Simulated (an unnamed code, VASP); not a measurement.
# Cross-check of NiI2 between VASP and the unnamed code

Wanted: the spread between two codes on one cell, functional and k mesh.

Program: the unnamed code. Level of theory: plane waves, with VASP 6.6.1 beside it; band structure at PBE, band structure at r2SCAN and band structure at LDA, DFT+U. Results are calculated unless marked as measured.

## 1. The structure

It takes space group R-3m (No. 166, trigonal). The conventional cell has a = 3.928 Å, b = 3.928 Å, c = 19.808 Å, α = 90.00°, β = 90.00°, γ = 120.00°. I has 3 Ni at 2.69 Å nearest. Nearest to Ni lie 6 I at 2.69 Å. Farther neighbours and most contacts between anions are not listed.

## 2. The unnamed code: band structure, PBE

The unnamed code runs on its default PAW (the set named soft_2) files.

The same path points are solved in both programs, so levels can be compared one by one.

Contents of input.yaml:

```yaml
crystal:
  lattice:
    - [1.9640000463, 1.1339159554, 6.602833]
    - [-1.9640000463, 1.1339159554, 6.602833]
    - [0.0, -4.5356638218, 13.205666]
  atoms:
    - { symbol: I, position: [0.73953845, 0.73953845, 0.369769225] }
    - { symbol: I, position: [0.73953845, 0.73953845, 0.869769225] }
    - { symbol: I, position: [0.26046155, 0.26046155, 0.130230775] }
    - { symbol: I, position: [0.26046155, 0.26046155, 0.630230775] }
    - { symbol: Ni, position: [0.0, 0.0, 0.0], spin: 1.0 }
    - { symbol: Ni, position: [0.0, 0.0, 0.5], spin: -1.0 }
hamiltonian:
  xc: pbe
  pseudopotentials: { kind: paw }
magnetization:
  spin_polarized: true
kpoints:
  mp_grid: { grid: [6, 6, 4] }
  band_path:
    path:
      - [0.0, 0.0, 0.0]
      - [0.14286, 0.14286, 0.0]
      - [0.35714, 0.35714, 0.0]
      - [0.5, 0.5, 0.0]
      - [0.28411, 0.28411, -0.51298]
      - [-0.03974, -0.03974, -1.28246]
      - [-0.25563, -0.25563, -1.79544]
      - [0.06821, 0.06821, -0.81168]
      - [0.28411, 0.28411, -0.15584]
      - [0.5, 0.5, 0.5]
      - [0.60082, 0.39918, 0.5]
      - [0.66804, 0.33196, 0.5]
      - [0.26475, -0.26475, 0.5]
      - [0.15128, -0.15128, 0.5]
      - [0.03782, -0.03782, 0.5]
      - [0.0, 0.0, 0.5]
      - [0.53813, 0.53813, 1.48376]
      - [1.07625, 1.07625, 2.46752]
      - [0.52241, 0.47759, 0.0]
      - [0.56722, 0.43278, 0.0]
      - [0.63443, 0.36557, 0.0]
      - [0.29414, -0.29414, 0.0]
      - [0.19609, -0.19609, 0.0]
      - [0.04902, -0.04902, 0.0]
      - [0.07143, 0.0, 0.0]
      - [0.28571, 0.0, 0.0]
      - [0.42857, 0.0, 0.0]
      - [0.42857, 0.0, 0.42857]
      - [0.21429, 0.0, 0.21429]
      - [0.0, 0.0, 0.0]
    npoints: 1
scf:
  occupations: { method: gaussian, width: 0.03 }
  n_extra_bands: 12
output:
  forces: true
  stress: true
  eigenvalues: true
```

On the command line:

```console
$ dft run input.yaml --threads 4 --pin off --max-ram 9216MiB --backend cpu --events-out ev --progress --plain --runs-dir out
```

Numbers of over 12 decimals in the logs are rounded to 6 here.

What it wrote:

```text
scf.n_extra_bands = 12 over 52 filled bands (N_el = 104.0): the run solves 64 bands
Engine: dft, aarch64-unknown-linux-gnu
Pseudopotentials: kind: paw
Pseudopotential: I, paw, valence charge 17, recommended cutoff 420 eV (normal), I.paw
Pseudopotential: Ni, paw, valence charge 18, recommended cutoff 420 eV (normal), Ni.paw
Functional definition: PBE
  parameter kappa = 0.804
  parameter beta = 0.066725
  exchange = pbe_x(kappa = kappa, mu = beta*pi^2/3)
  correlation = pbe_c(beta = beta)
Crystal: 6 atoms, lattice volume = 176.455 Å³
Basis set: ecut = 420 eV, 3447 PW (Γ), exchange–correlation on 96×96×192 points (8 copies of the dense FFT grid, shifted against one another)
Bands: 64, of which v1, the nominal top of the filled ones, is band 52 counted from 1 (51 counted from 0)
Symmetry: 4 space group operations
Space group: C2/m (ITA 12), of the structure as read, at distance tolerance 5.6e-5 Å
Magnetic group: BNS 12.63 (UNI 70), of the structure as read, at distance tolerance 5.6e-5 Å
k-points: 47 of 144
Non-local potential: I, projectors of the file, l = 0: 2, l = 1: 2, l = 2: 2, l = 3: 2
Non-local potential: Ni, projectors of the file, l = 0: 3, l = 1: 2, l = 2: 3, l = 3: 1
PAW form: soft (Blöchl's): semilocal exchange-correlation on the pseudo side does not see the compensation charge
PAW one-centre angular grid: I, 590 points (default); XC on 64 Gauss nodes
PAW one-centre angular grid: Ni, 590 points (default); XC on 64 Gauss nodes
Initial density: superposition of atomic densities (chi_scale 0.1, normalization cell, long waves kept (reshape's long-wave potential 0.09 eV rms))
Starting moments: Σ|m| = 2 μB on 2 of 6 sites
Starting magnetic order: antiferromagnet; a translation exchanges its spin sublattices: spin-degenerate at every k-point
Initial wavefunctions: pseudopotential atomic-orbital guess
Functional: x = pbe(κ = 0.804, μ = 0.219515), c = pbe(β = 0.066725)
SCF iter   1: F=—  HF=-41729.291130 eV  |F-HF|=—  |Δ(HF+E_count)|=         —  Δρ=8.10e-2 (↑8.10e-2 ↓8.10e-2)  dr2=4.10e1  dr2_m=2.61e0  M=0.000 μB ∫|m|=0.444 μB  β_m=0.30  ethr=3.10e-3  ⟨swp⟩=7.4  Hψ=11928  notcnv=0  defer=13
Mixer restart at iter 1: flushing history
preconditioner: auto → Kerker (q_TF=auto, 2.498 Å⁻¹)  [metal: Δε(μ)=0.009 eV  Ē_g=9.124 eV  σ=0.030 eV  W_gap=0.17  n_scr=50 (ndim 8)  ℏωp=19.4 eV  f_vac=0.137  D(μ)=8.99/eV (n_scr^D=80)]
spin=Collinear: Kerker preconditioning applied to the charge; magnetization (m = ρ↑ − ρ↓) channel mixes plain (no charge-response kernel on spin).
SCF iter   2: F=—  HF=-41731.961233 eV  |F-HF|=—  |Δ(HF+E_count)|=    2.67e0  Δρ=2.17e-2 (↑2.17e-2 ↓2.17e-2)  dr2=5.83e0  dr2_m=2.32e-1  M=0.000 μB ∫|m|=2.140 μB  β_m=0.32  ethr=3.10e-3  ⟨swp⟩=4.0  Hψ=6673  notcnv=0  defer=303
SCF iter   3: F=—  HF=-41731.876634 eV  |F-HF|=—  |Δ(HF+E_count)|=   8.46e-2  Δρ=1.73e-2 (↑1.73e-2 ↓1.73e-2)  dr2=4.73e0  dr2_m=1.12e-1  M=0.000 μB ∫|m|=2.238 μB  β_m=0.45  ethr=3.10e-3  ⟨swp⟩=2.6  Hψ=3848  notcnv=0  defer=264
SCF iter   4: F=—  HF=-41731.433361 eV  |F-HF|=—  |Δ(HF+E_count)|=   4.43e-1  Δρ=2.19e-2 (↑2.19e-2 ↓2.19e-2)  dr2=1.06e0  dr2_m=3.70e-1  M=0.000 μB ∫|m|=3.226 μB  β_m=0.76  ethr=3.10e-3  ⟨swp⟩=3.3  Hψ=4551  notcnv=0  defer=266
SCF iter   5: F=—  HF=-41731.676242 eV  |F-HF|=—  |Δ(HF+E_count)|=   2.43e-1  Δρ=1.23e-2 (↑1.23e-2 ↓1.23e-2)  dr2=1.68e-1  dr2_m=2.12e-1  M=0.000 μB ∫|m|=3.300 μB  β_m=0.75  ethr=1.02e-3  ⟨swp⟩=2.3  Hψ=4523  notcnv=0  defer=314
SCF iter   6: F=—  HF=-41731.649287 eV  |F-HF|=—  |Δ(HF+E_count)|=         —  Δρ=4.85e-3 (↑4.85e-3 ↓4.85e-3)  dr2=4.14e-2  dr2_m=2.65e-2  M=0.000 μB ∫|m|=3.378 μB  β_m=0.75  ethr=1.61e-4  ⟨swp⟩=3.0  Hψ=4650  notcnv=0  defer=314
Mixer restart at iter 6: flushing history
SCF iter   7: F=—  HF=-41731.672950 eV  |F-HF|=—  |Δ(HF+E_count)|=   2.37e-2  Δρ=1.30e-3 (↑1.30e-3 ↓1.30e-3)  dr2=2.25e-2  dr2_m=8.32e-4  M=0.000 μB ∫|m|=3.377 μB  β_m=0.88  ethr=3.98e-5  ⟨swp⟩=2.0  Hψ=4302  notcnv=0  defer=334
SCF iter   8: F=—  HF=-41731.675895 eV  |F-HF|=—  |Δ(HF+E_count)|=   2.94e-3  Δρ=7.23e-4 (↑7.23e-4 ↓7.23e-4)  dr2=1.28e-2  dr2_m=9.39e-5  M=0.000 μB ∫|m|=3.375 μB  β_m=0.94  ethr=2.16e-5  ⟨swp⟩=2.0  Hψ=3244  notcnv=0  defer=334
SCF iter   9: F=—  HF=-41731.680823 eV  |F-HF|=—  |Δ(HF+E_count)|=   4.93e-3  Δρ=2.89e-3 (↑2.89e-3 ↓2.89e-3)  dr2=3.20e-2  dr2_m=1.57e-3  M=0.000 μB ∫|m|=3.400 μB  β_m=0.64  ethr=1.23e-5  ⟨swp⟩=2.7  Hψ=5739  notcnv=0  defer=334  recentre
SCF iter  10: F=—  HF=-41731.675474 eV  |F-HF|=—  |Δ(HF+E_count)|=   5.35e-3  Δρ=3.79e-4 (↑3.79e-4 ↓3.79e-4)  dr2=2.63e-3  dr2_m=9.62e-5  M=0.000 μB ∫|m|=3.385 μB  β_m=0.82  ethr=1.23e-5  ⟨swp⟩=2.0  Hψ=5608  notcnv=0  defer=334
SCF iter  11: F=—  HF=-41731.676123 eV  |F-HF|=—  |Δ(HF+E_count)|=   6.49e-4  Δρ=1.40e-4 (↑1.40e-4 ↓1.40e-4)  dr2=3.29e-4  dr2_m=3.96e-6  M=0.000 μB ∫|m|=3.393 μB  β_m=0.90  ethr=2.53e-6  ⟨swp⟩=2.0  Hψ=4398  notcnv=0  defer=334
SCF iter  12: F=—  HF=-41731.676214 eV  |F-HF|=—  |Δ(HF+E_count)|=   9.14e-5  Δρ=1.09e-4 (↑1.09e-4 ↓1.09e-4)  dr2=3.32e-5  dr2_m=9.40e-6  M=0.000 μB ∫|m|=3.392 μB  β_m=0.95  ethr=3.16e-7  ⟨swp⟩=2.0  Hψ=4076  notcnv=0  defer=334
SCF iter  13: F=—  HF=-41731.676254 eV  |F-HF|=—  |Δ(HF+E_count)|=   3.99e-5  Δρ=3.70e-5 (↑3.70e-5 ↓3.70e-5)  dr2=4.33e-6  dr2_m=1.17e-6  M=0.000 μB ∫|m|=3.391 μB  β_m=0.98  ethr=3.19e-8  ⟨swp⟩=2.0  Hψ=3981  notcnv=0  defer=334
SCF iter  14: F=—  HF=-41731.676257 eV  |F-HF|=—  |Δ(HF+E_count)|=   2.42e-6  Δρ=5.19e-6 (↑5.19e-6 ↓5.19e-6)  dr2=2.15e-7  dr2_m=4.21e-10  M=0.000 μB ∫|m|=3.391 μB  β_m=0.99  ethr=4.16e-9  ⟨swp⟩=2.0  Hψ=3944  notcnv=0  defer=334
SCF iter  15: F=—  HF=-41731.676257 eV  |F-HF|=—  |Δ(HF+E_count)|=   2.75e-7  Δρ=4.90e-6 (↑4.90e-6 ↓4.90e-6)  dr2=1.03e-7  dr2_m=1.68e-8  M=0.000 μB ∫|m|=3.391 μB  β_m=0.99  ethr=2.07e-10  ⟨swp⟩=2.0  Hψ=4136  notcnv=0  defer=334
SCF iter  16: F=—  HF=-41731.676257 eV  |F-HF|=—  |Δ(HF+E_count)|=   3.52e-8  Δρ=2.70e-6 (↑2.70e-6 ↓2.70e-6)  dr2=3.72e-8  dr2_m=3.31e-9  M=0.000 μB ∫|m|=3.391 μB  β_m=0.96  ethr=9.90e-11  ⟨swp⟩=2.0  Hψ=3898  notcnv=0  defer=334
SCF iter  17: F=-41731.676257 eV  HF=-41731.676257 eV  |F-HF|=3.20e-10  |Δ(HF+E_count)|=   1.53e-9  Δρ=3.94e-7 (↑3.94e-7 ↓3.94e-7)  dr2=9.95e-10  dr2_m=8.82e-11  M=0.000 μB ∫|m|=3.391 μB  ethr=3.58e-11  ⟨swp⟩=12.4  Hψ=14999  notcnv=0
SCF 1 converged in 17 iterations: F = -41731.676257 eV  dr2 = 9.95e-10
  greatest PAW one-centre occupation: 1.002 electrons in one spin orbital (limit 2), on the Ni atom at site 5 (counted from 0), in its partial waves of l = 1
NSCF: frozen V_eff on 30 k-points
SCF converged after 17 iterations
Magnetization: 0.0000 μB (52.0000 up, 52.0000 down)
Absolute magnetization: 3.3855 μB (∫|ρ↑−ρ↓|, with the PAW one-centre terms)
Spin contamination: 1.9096 ħ² per cell (⟨S²⟩ above its minimum at these occupations)
Per-site moments (μB) at R_I (Å): [(-0.073265, 1.108904), (0.073265, 1.108904), (0.073265, 1.108904), (-0.073265, 1.108904), (1.204171, 1.108904), (-1.204171, 1.108904)]
Free energy (F): -41731.676257 eV
Harris-Foulkes:  -41731.676257 eV  (|F-HF|=3.20e-10)
Internal energy: -41731.676257 eV  (E = F + TS)
E sigma→0 (E₀):  -41731.676257 eV
Fermi energy:    8.348562 eV
--- Per-component energies (eV) ---
  E_band       = -2336.923522
  E_kinetic    = 1317.848164
  E_local      = -19712.108969  (includes V_loc(G=0)·N_el)
  E_nonlocal   = 922.547075
  E_hartree    = 9298.636043
  E_xc         = -678.440413
  E_vxc        = -728.576735  (∫ρ·V_xc dr)
  E_paw        = -22534.697240  (= ΣΔE_a)
  E_vpaw       = -2733.910143  (= ΣTr[D̂ρ^β])
  E_aug_tail   = 0.001049  (compensation charges beyond the density's cutoff)
  E_ewald      = -10345.461965
  E_smearing   = -0.000000  (= −TS)
  E_closure    = 0.000000  (closes the sum)
  Σ components = -41731.676257   (vs F -41731.676257, Δ=0.00e0)
--- Forces (eV/Å), atoms counted from 1 ---
  atom   1  I      0.00000000     0.00031316     0.54453713
  atom   2  I      0.00000000     0.00031316     0.54453713
  atom   3  I      0.00000000    -0.00031316    -0.54453713
  atom   4  I      0.00000000    -0.00031316    -0.54453713
  atom   5  Ni     0.00000000     0.00000000     0.00000000
  atom   6  Ni     0.00000000     0.00000000     0.00000000
  max |Σ_I F_I| component: 0.00e0 eV/Å
--- Stress (GPa, compression-positive) ---
        2.254496       0.000000       0.000000
        0.000000       2.072958      -0.024789
        0.000000      -0.024789       3.246596
  P = ⅓ Tr σ = 2.5247 GPa (25.247 kbar)
--- Band table (eV; the first three rows and the last of 94) ---
  k-point 0 ↑: bands = [... 48 lower, 7.2951, 7.4363, 7.7987, 8.0935, 8.9830, 9.0645, 11.4585, 11.9514, ... 8 higher]
  k-point 1 ↑: bands = [... 48 lower, 7.2393, 7.3937, 7.6258, 8.0369, 8.7009, 9.0283, 11.6210, 12.6428, ... 8 higher]
  k-point 2 ↑: bands = [... 48 lower, 7.1239, 7.1754, 7.6268, 7.9836, 8.5720, 9.0004, 12.1216, 12.1856, ... 8 higher]
  k-point 46 ↓: bands = [... 48 lower, 7.0793, 7.1980, 7.3808, 8.1363, 8.5138, 9.1291, 11.9314, 12.0032, ... 8 higher]
```

The job ended after 27 s (4 threads of Arm Neoverse V1, shared host; peak memory 1.2 GiB; 1.7 min of CPU time).

[end of part 1 of 3]

[Lines on the potential files, build, host, timing and source positions are cut from VASP's logs without a mark.]

[Logs are printed without paths, hosts, clocks, repeated set-up lines and the standing remarks that a program may print on its own settings, such as how far it seeks lower states.]

[Hosts, paths, dates, database ids (printed as entryN), source tags and the programs' standing remarks are cut or masked in the printed files.]
